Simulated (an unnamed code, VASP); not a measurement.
# Te (Tellurium): VASP beside the unnamed code, part 2 of 2

Wanted: the spread between two codes on one cell, functional and k mesh.

VASP 6.6.1 and the unnamed code.

So far: Starting point; VASP: band structure, r2SCANh.

The database entry behind the starting cell differs from later determinations by our own check (inner coordinate of an old entry), so it need not match the best structure at ambient conditions.

**3. The unnamed code: band structure, r2SCANh**

Level of this step: the unnamed code beside VASP: Kohn-Sham DFT, plane waves, r2SCANh (unnamed code).

The unnamed code runs on its default PAW (the set named soft_2) files.

The same cell, functional, mesh and smearing now go to the unnamed code, which takes its cutoff from its data sets.

Input file input.yaml:

```yaml
crystal:
  lattice:
    - [4.454, 0.0, 0.0]
    - [-2.227, 3.8572771485, 0.0]
    - [0.0, 0.0, 5.924]
  atoms:
    - { symbol: Te, position: [0.269, 0.0, 0.3333333333] }
    - { symbol: Te, position: [0.0, 0.269, 0.6666666667] }
    - { symbol: Te, position: [0.731, 0.731, 0.0] }
hamiltonian:
  xc: r2scanh
  pseudopotentials: { kind: paw }
kpoints:
  mp_grid: { grid: [4, 4, 3] }
  band_path:
    path:
      - [0.0, 0.0, 0.0]
      - [0.4, 0.0, 0.0]
      - [0.4, 0.2, 0.0]
      - [0.2, 0.2, 0.0]
      - [0.0, 0.0, 0.1]
      - [0.0, 0.0, 0.5]
      - [0.4, 0.0, 0.5]
      - [0.4, 0.2, 0.5]
      - [0.36667, 0.26667, 0.5]
      - [0.33333, 0.33333, 0.5]
      - [0.2, 0.2, 0.5]
      - [0.5, 0.0, 0.4]
      - [0.33333, 0.33333, 0.0]
      - [0.33333, 0.33333, 0.5]
    npoints: 1
scf:
  occupations: { method: gaussian, width: 0.02 }
  n_extra_bands: 7
output:
  forces: true
  stress: true
  eigenvalues: true
```

On the command line:

```console
dft run input.yaml --threads 4 --pin off --max-ram 9216MiB --backend cpu --events-out ev --progress --plain --runs-dir out
```

Numbers of over 12 decimals in the logs are rounded to 6 here.

The program printed:

```text
Warning: output.stress: scf.convergence.dr2_threshold = 1e-7 eV (the SCF's general default) is looser than the 3e-10 eV advised for a printed stress (1e-10 eV for each atom of the cell: 3). What an SCF threshold leaves in a stress goes as its square root, and in the free energy as the threshold itself, and one threshold admits the most on a small cell: [figures from the program's tests cut] Set scf.convergence.dr2_threshold to 3e-10 eV or tighter. The threshold is an SCF's pass mark: one that does not reach it within its budget of iterations ends unconverged, or closes short of it on a stop that the run arms, and scf.convergence.dr2_threshold's page says what that costs each kind of run
Warning: output.stress: scf.exx.energy_threshold = 1e-6 eV is looser than the 3e-8 eV advised for a stress under a hybrid functional (1e-8 eV for each atom of the cell: 3). Every SCF of the exchange loop can meet its threshold on dr2 while the loop round them stops early: no threshold on dr2 bounds what that leaves in the stress. Set scf.exx.energy_threshold to 3e-8 eV or tighter. The threshold is the loop's pass mark: a loop that does not reach it within its budget of cycles ends unconverged, and scf.exx.energy_threshold's page has the law
scf.n_extra_bands = 7 over 24 filled bands (N_el = 48.0): the run solves 31 bands
Engine: dft, x86_64-unknown-linux-gnu
Pseudopotentials: kind: paw
Pseudopotential: Te, paw, valence charge 16, recommended cutoff 500 eV (meta_gga), Te.paw
Functional definition: r2SCANh
  parameter a = 0.1
  parameter k0 = 0.174
  parameter k1 = 0.065
  parameter a1 = 4.9479
  exchange = (1 - a)*r2scan_x(k0 = k0, k1 = k1, a1 = a1) + a*exact_x
  correlation = r2scan_c
Crystal: 3 atoms, lattice volume = 101.776 Å³
Basis set: ecut = 500 eV, 2595 PW (Γ), exchange–correlation on 144×144×180 points (64 copies of the dense FFT grid, shifted against one another)
Bands: 31, of which v1, the nominal top of the filled ones, is band 24 counted from 1 (23 counted from 0)
Symmetry: 6 space group operations
Space group: P3121 (ITA 152), of the structure as read, at distance tolerance 4.7e-5 Å
k-points: 9 of 48 (time reversal used)
Non-local potential: Te, projectors of the file, l = 0: 2, l = 1: 2, l = 2: 2, l = 3: 2
PAW form: soft (Blöchl's): semilocal exchange-correlation on the pseudo side does not see the compensation charge
PAW frozen core: Te, regenerated for the run's functional, and the local potential with it (the file was generated under x = pbe(κ = 0.804, μ = 0.219515), c = pbe(β = 0.066725))
PAW one-centre angular grid: Te, 590 points (default); XC on 160 Gauss nodes
Initial density: superposition of atomic densities (neutral atoms: chi_scale 0, normalization atom), corrected by the library's trained network
Initial wavefunctions: pseudopotential atomic-orbital guess
Functional: x = r2scan, c = r2scan; τ floored in thin density (d = 2e-4 eV/Å³), warm-up for x = 0.9 r2scan + 0.1 exact, c = r2scan; τ floored in thin density (d = 2e-4 eV/Å³)
SCF iter   1: F=—  HF=-20984.394927 eV  |F-HF|=—  |Δ(HF+E_count)|=         —  Δρ=3.43e-3  dr2=9.29e-3  dr2_τ=2.72e-3  ethr=1.77e-3  ⟨swp⟩=13.4  Hψ=1280  notcnv=1
preconditioner: auto → none  [insulator: Δε(μ)=0.937 eV  Ē_g=10.399 eV  σ=0.020 eV  W_gap=1.00  n_scr=22 (ndim 8)  ℏωp=15.6 eV  f_vac=0.027  D(μ)=0.00/eV (n_scr^D=0)]
SCF iter   2: F=—  HF=-20984.410109 eV  |F-HF|=—  |Δ(HF+E_count)|=   1.52e-2  Δρ=1.81e-3  dr2=1.79e-3  dr2_τ=5.67e-5  ethr=1.94e-5  ⟨swp⟩=5.2  Hψ=882  notcnv=0  defer=15
SCF iter   3: F=—  HF=-20984.411596 eV  |F-HF|=—  |Δ(HF+E_count)|=   1.49e-3  Δρ=6.20e-4  dr2=2.34e-4  dr2_τ=1.09e-5  ethr=3.72e-6  ⟨swp⟩=3.6  Hψ=656  notcnv=0  defer=5
iter 4 solved again at ethr=9.45e-9 eV; its pass at ethr=4.88e-7 eV (dr2=4.53e-6 eV) is discarded
SCF iter   4: F=-20984.411786 eV  HF=-20984.411788 eV  |F-HF|=1.92e-6  |Δ(HF+E_count)|=   1.92e-4  Δρ=6.66e-5  dr2=4.66e-6  dr2_τ=1.38e-7  ethr=9.45e-9  ⟨swp⟩=3.2  Hψ=1285  notcnv=0  defer=1
SCF 1 stopped early in 4 iterations: F = -20984.411786 eV  dr2 = 4.66e-6
  greatest PAW one-centre occupation: 0.997 electrons in one spin orbital (limit 2), on the Te atom at site 1 (counted from 0), in its partial waves of l = 2
Initial density: handed on by an earlier stage of this run
Initial wavefunctions: those handed on with the density
Functional: x = 0.9 r2scan + 0.1 exact, c = r2scan; τ floored in thin density (d = 2e-4 eV/Å³)
Frozen-core exchange: fock
SCF iter   1: F=—  HF=-20984.300321 eV  |F-HF|=—  |Δ(HF+E_count)|=         —  Δρ=1.14e-3  dr2=1.08e-3  dr2_τ=1.24e-5  ethr=9.71e-8  ⟨swp⟩=12.0  Hψ=1414  notcnv=0
preconditioner: auto → none  [insulator: Δε(μ)=1.334 eV  Ē_g=11.081 eV  σ=0.020 eV  W_gap=1.00  n_scr=22 (ndim 8)  ℏωp=15.6 eV  f_vac=0.027  D(μ)=0.00/eV (n_scr^D=0)]
SCF iter   2: F=—  HF=-20984.300220 eV  |F-HF|=—  |Δ(HF+E_count)|=   1.02e-4  Δρ=3.17e-4  dr2=2.28e-4  dr2_τ=2.68e-6  ethr=9.71e-8  ⟨swp⟩=4.0  Hψ=817  notcnv=0
SCF iter   3: F=—  HF=-20984.301462 eV  |F-HF|=—  |Δ(HF+E_count)|=   1.24e-3  Δρ=2.09e-4  dr2=3.66e-5  dr2_τ=4.06e-7  ethr=9.71e-8  ⟨swp⟩=4.0  Hψ=657  notcnv=0  defer=2
SCF iter   4: F=—  HF=-20984.301462 eV  |F-HF|=—  |Δ(HF+E_count)|=   7.78e-8  Δρ=2.92e-5  dr2=3.24e-6  dr2_τ=1.66e-8  ethr=6.88e-8  ⟨swp⟩=3.0  Hψ=547  notcnv=0
SCF iter   5: F=—  HF=-20984.301482 eV  |F-HF|=—  |Δ(HF+E_count)|=   2.03e-5  Δρ=2.47e-5  dr2=5.05e-7  dr2_τ=6.26e-9  ethr=8.30e-10  ⟨swp⟩=4.8  Hψ=1012  notcnv=0  defer=3
SCF iter   6: F=-20984.301482 eV  HF=-20984.301482 eV  |F-HF|=2.10e-9  |Δ(HF+E_count)|=   8.56e-8  Δρ=1.83e-6  dr2=9.60e-8  dr2_τ=7.52e-11  ethr=8.30e-10  ⟨swp⟩=3.1  Hψ=582  notcnv=0
SCF 2 converged in 6 iterations: F = -20984.301482 eV  dr2 = 9.60e-8
  Residual-converged pass: ⟨swp⟩=3.2  Hψ=712  notcnv=0  max |occ|·‖R‖ = 6.6e-6 eV (tolerance 6.7e-6 eV)  dr2=9.60e-8  dr2_τ=8.01e-11  dr2_onsite=5.13e-10  max |Δocc| = 0.0e0
hybrid outer 1: dexx = +1.146e-3 eV, tail = 2.34e-6 eV
Frozen-core exchange: fock
SCF iter   1: F=—  HF=-20984.301482 eV  |F-HF|=—  |Δ(HF+E_count)|=         —  Δρ=7.82e-6  dr2=4.51e-8  dr2_τ=7.96e-10  ethr=2.44e-8  ⟨swp⟩=6.0  Hψ=638  notcnv=0
preconditioner: auto → none  [insulator: Δε(μ)=1.348 eV  Ē_g=11.085 eV  σ=0.020 eV  W_gap=1.00  n_scr=22 (ndim 8)  ℏωp=15.6 eV  f_vac=0.026  D(μ)=0.00/eV (n_scr^D=0)]
SCF iter   2: F=—  HF=-20984.301482 eV  |F-HF|=—  |Δ(HF+E_count)|=   5.47e-8  Δρ=3.18e-6  dr2=6.74e-9  dr2_τ=1.48e-10  ethr=8.68e-11  ⟨swp⟩=4.3  Hψ=743  notcnv=0  defer=3
SCF iter   3: F=-20984.301482 eV  HF=-20984.301482 eV  |F-HF|=7.42e-10  |Δ(HF+E_count)|=   2.52e-9  Δρ=1.54e-6  dr2=1.10e-9  dr2_τ=4.07e-11  ethr=1.12e-11  ⟨swp⟩=3.3  Hψ=591  notcnv=0  defer=3
SCF 3 converged in 3 iterations: F = -20984.301482 eV  dr2 = 1.10e-9
  Residual-converged pass: ⟨swp⟩=4.0  Hψ=739  notcnv=0  max |occ|·‖R‖ = 5.0e-7 eV (tolerance 5.4e-7 eV)  dr2=1.10e-9  dr2_τ=4.32e-11  dr2_onsite=2.06e-10  max |Δocc| = 0.0e0
  greatest PAW one-centre occupation: 0.997 electrons in one spin orbital (limit 2), on the Te atom at site 0 (counted from 0), in its partial waves of l = 2
hybrid outer 2: dexx = +3.084e-8 eV, tail = 2.75e-9 eV, Δε = 3.64e-4 eV (about 2.11e-5 eV left of the loop's levels), ΔF = 2.45e-4 eV/Å (tail 1.42e-4)
NSCF: frozen V_eff on 14 k-points
hybrid SCF converged: 2 outer / 9 inner (+4 warm-up), last move |dexx| = 3.08e-8 eV, tail = 2.75e-9 eV
Stability not checked: this state was not tested for a lower state beside it, because the functional holds exact exchange (a hybrid, or Hartree-Fock), whose exchange loop this test does not read (fock_operator; see scf.lower_state_search)
Free energy (F): -20984.301482 eV
Frozen-core exchange: fock
Harris-Foulkes:  -20984.301482 eV  (|F-HF|=7.42e-10)
Internal energy: -20984.301482 eV  (E = F + TS)
E sigma→0 (E₀):  -20984.301482 eV
Fermi energy:    8.790757 eV
--- Per-component energies (eV) ---
  E_band       = -879.794708
  E_kinetic    = 539.153894
  E_local      = -3818.891992  (includes V_loc(G=0)·N_el)
  E_nonlocal   = -933.137133
  E_hartree    = 2431.220727
  E_xc         = -314.049219
  E_vxc        = -302.577154  (∫ρ·V_xc dr)
  E_exx        = -61.888086  (= α·E_x^exact, valence–valence)
  E_paw        = -14027.000860  (= ΣΔE_a)
  E_vpaw       = -1120.663062  (= ΣTr[D̂ρ^β])
  E_aug_tail   = -0.000112  (compensation charges beyond the density's cutoff)
  E_vtau       = 17.654806  (kinetic-family band-sum trace: ∫τ·v_τ [+ j·A + Jᵃ·Aᵃ] dr)
  E_ewald      = -4800.294125
  E_core_change = 0.585423  (= ΣΔE_core)
  E_smearing   = -0.000000  (= −TS)
  E_closure    = 0.000000  (closes the sum)
  Σ components = -20984.301482   (vs F -20984.301482, Δ=0.00e0)
--- Forces (eV/Å), atoms counted from 1 ---
  atom   1  Te    -0.27698019     0.00000000     0.00000000
  atom   2  Te     0.13849010    -0.23987188     0.00000000
  atom   3  Te     0.13849010     0.23987188     0.00000000
  max |Σ_I F_I| component: 2.78e-17 eV/Å
--- Stress (GPa, compression-positive) ---
        0.700033       0.000000       0.000000
        0.000000       0.700033       0.000000
        0.000000       0.000000      -0.031724
  P = ⅓ Tr σ = 0.4561 GPa (4.561 kbar)
--- Band table (eV; the first three rows and the last of 9) ---
  k-point 0: bands = [... 20 lower, 5.4666, 6.5626, 6.5626, 7.4041, 9.9481, 9.9481, 10.6089, 14.2379, ... 3 higher]
  k-point 1: bands = [... 20 lower, 5.6108, 6.7796, 7.0129, 7.3585, 9.4647, 9.4894, 9.8371, 13.4364, ... 3 higher]
  k-point 2: bands = [... 20 lower, 4.6774, 6.7616, 7.3313, 7.4650, 9.8016, 10.0433, 10.8845, 12.9875, ... 3 higher]
  k-point 8: bands = [... 20 lower, 3.9669, 5.8367, 7.3587, 8.1162, 9.6813, 10.5378, 11.7010, 14.0643, ... 3 higher]
```

It took 56 s on 4 threads of Intel Xeon Platinum 8488C (Sapphire Rapids), shared host; peak memory 1.5 GiB.

**4. Side by side**

Known differences besides the PAW data sets themselves: exact exchange at q = 0 is treated differently, which shows on coarse meshes; VASP keeps PBE cores, the unnamed code makes them for the functional; the data sets hold 48 valence electrons in the unnamed code (default PAW (the set named soft_2) files) and 18 in VASP; the cutoff is 500 eV in the unnamed code and 400 eV in VASP; VASP takes a coarser grid for exact exchange (PRECFOCK = Fast). Total energies have different zeros and are not compared.

Compared:

```csv
quantity,unnamed code,VASP,difference
gap over the path points (eV),0.674,0.634,+0.040
```

Forces (eV/Å; atoms numbered as in POSCAR):

```csv
atom,"unnamed code x, y, z","VASP x, y, z"
Te1,"-0.277, 0.000, 0.000","-0.273, 0.000, 0.000"
Te2,"0.138, -0.240, 0.000","0.137, -0.237, 0.000"
Te3,"0.138, 0.240, 0.000","0.137, 0.237, 0.000"
```

Levels at points of the path, from each program's valence-band top (eV; 4 filled, then empty):

```csv
k (reciprocal lattice),unnamed code,VASP
0.000 0.000 0.000,-2.98 -1.88 -1.88 -1.04 1.50 1.50 2.17,-2.98 -1.89 -1.89 -1.04 1.50 1.50 2.18
0.400 0.000 0.000,-4.09 -3.25 -1.13 -0.95 1.36 1.48 3.79,-4.09 -3.26 -1.12 -0.95 1.35 1.47 3.79
0.400 0.200 0.000,-3.72 -3.65 -2.37 -2.36 2.63 2.98 4.14,-3.72 -3.65 -2.37 -2.36 2.62 2.98 4.14
0.200 0.200 0.000,-3.42 -2.37 -1.95 -1.88 2.37 2.56 2.78,-3.43 -2.37 -1.95 -1.88 2.37 2.55 2.78
0.000 0.000 0.100,-2.83 -1.86 -1.81 -1.04 1.43 1.44 2.06,-2.84 -1.87 -1.83 -1.04 1.42 1.43 2.08
0.000 0.000 0.500,-2.98 -1.58 -1.19 -1.19 0.89 1.03 1.03,-2.98 -1.58 -1.19 -1.19 0.89 1.02 1.02
0.400 0.000 0.500,-3.83 -2.63 -2.32 -0.67 1.70 2.45 3.07,-3.84 -2.64 -2.32 -0.67 1.68 2.45 3.08
0.400 0.200 0.500,-5.02 -1.43 -1.06 -0.06 1.12 1.96 2.38,-5.02 -1.43 -1.06 -0.06 1.10 1.96 2.38
0.367 0.267 0.500,-5.35 -1.19 -0.42 0.00 0.90 1.82 2.01,-5.35 -1.20 -0.43 0.00 0.86 1.82 2.01
0.333 0.333 0.500,-5.51 -1.11 -0.02 -0.02 0.67 1.83 1.83,-5.51 -1.12 -0.02 -0.02 0.63 1.83 1.83
```

The forces differ by 2.1 meV/Å r.m.s., which is 1.3 % of the r.m.s. force of 0.16 eV/Å (both taken over all components). Among the levels compared (up to four filled and three empty ones at each point), filled levels agree within 14 meV and empty ones within 40 meV.

**5. Results**

```yaml
difference_in_gap_over_the_path_points_band_structure_r2scanh: 0.040 eV
```

The difference in gap over the path points is 0.040 eV (band structure, r2SCANh), within the 0.08 eV picked in this series as the mark of a large difference. How closely two codes agree says nothing of how well the functional describes the real material.

[Lines on the potential files, build, host, timing and source positions are cut from VASP's logs without a mark.]

[Logs are printed without paths, hosts, clocks, repeated set-up lines and the standing remarks that a program may print on its own settings, such as how far it seeks lower states.]

[Hosts, paths, dates, database ids (printed as entryN), source tags and the programs' standing remarks are cut or masked in the printed files.]
